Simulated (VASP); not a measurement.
A run of VASP 6.6.1:

File INCAR:

```
SYSTEM = Cs11Br8O2
PREC = Accurate
ENCUT = 520
EDIFF = 1E-6
ISMEAR = -1
SIGMA = 0.05
LREAL = Auto
LASPH = .TRUE.
NELM = 100
ALGO = Normal
ISIF = 2
LWAVE = .FALSE.
LCHARG = .FALSE.
GGA = PE
NELECT = 168.0
NBANDS = 100
```

Contents of KPOINTS:

```
Automatic mesh
0
G
  1 1 1
  0 0 0
```

The input POSCAR:

```
Cs11Br8O2
1.0
    6.8834980000      3.9741890000      5.8311960000
   -6.8834980000      3.9741890000      5.8311960000
    0.0000000000     -7.9483790000      5.8311960000
Cs Br O
11 8 2
Direct
    0.0817353148      0.8177273933      1.0194575272
    0.3911002906      0.4780618906      0.7719076782
    0.1632431287      0.5582312582      0.4190635062
    0.0593806573      0.9256698608      0.3386573456
    0.4596328844      0.2182730409      0.5276958071
    0.5484577520      0.7312136705      0.4545525686
    0.7903884218      0.4019521936      0.5022517117
    1.0215879995      0.0317860122      0.7593758942
    0.5894460391      0.4033342686      0.1087261413
    0.6843544860      0.9627739756     -0.0176514213
    1.0165643228      0.3292684160      0.0769457101
    0.0636095455      0.3724060324      0.7135427631
    0.3090405589      0.8756129615      0.7125902011
    0.6453321421      0.2967157845      0.8209694716
    0.7495992226      0.6542262015      0.7251374851
    0.3123696609      0.2402987458      0.2135037474
    0.3682154950      0.8208923171      0.1833379091
    0.7938034728     -0.0070248270      0.5036255870
    0.8778995125      0.6532317636      0.2752391494
   -0.0832306659      0.0275705576      0.0815381614
    0.3746901818      0.5036362496      0.5397874513
```

Potentials or basis: VASP PAW PBE potentials, release 64 (Cs_sv, Br, O).

Launch:

```bash
$ cat potpaw_PBE.64/Cs_sv/POTCAR potpaw_PBE.64/Br/POTCAR potpaw_PBE.64/O/POTCAR > POTCAR
$ mpirun -np 1 vasp_gam > vasp.out
```

Hardware: 1 thread of AMD EPYC 9R14 (Zen 4) (shared host).

Problem. Estimate the wall time of this run.

Solution. Run time: 2.2 min on 1 thread of AMD EPYC 9R14 (Zen 4) (shared host), peak memory 0.87 GiB. Counts: scf iterations 19, k points 1.
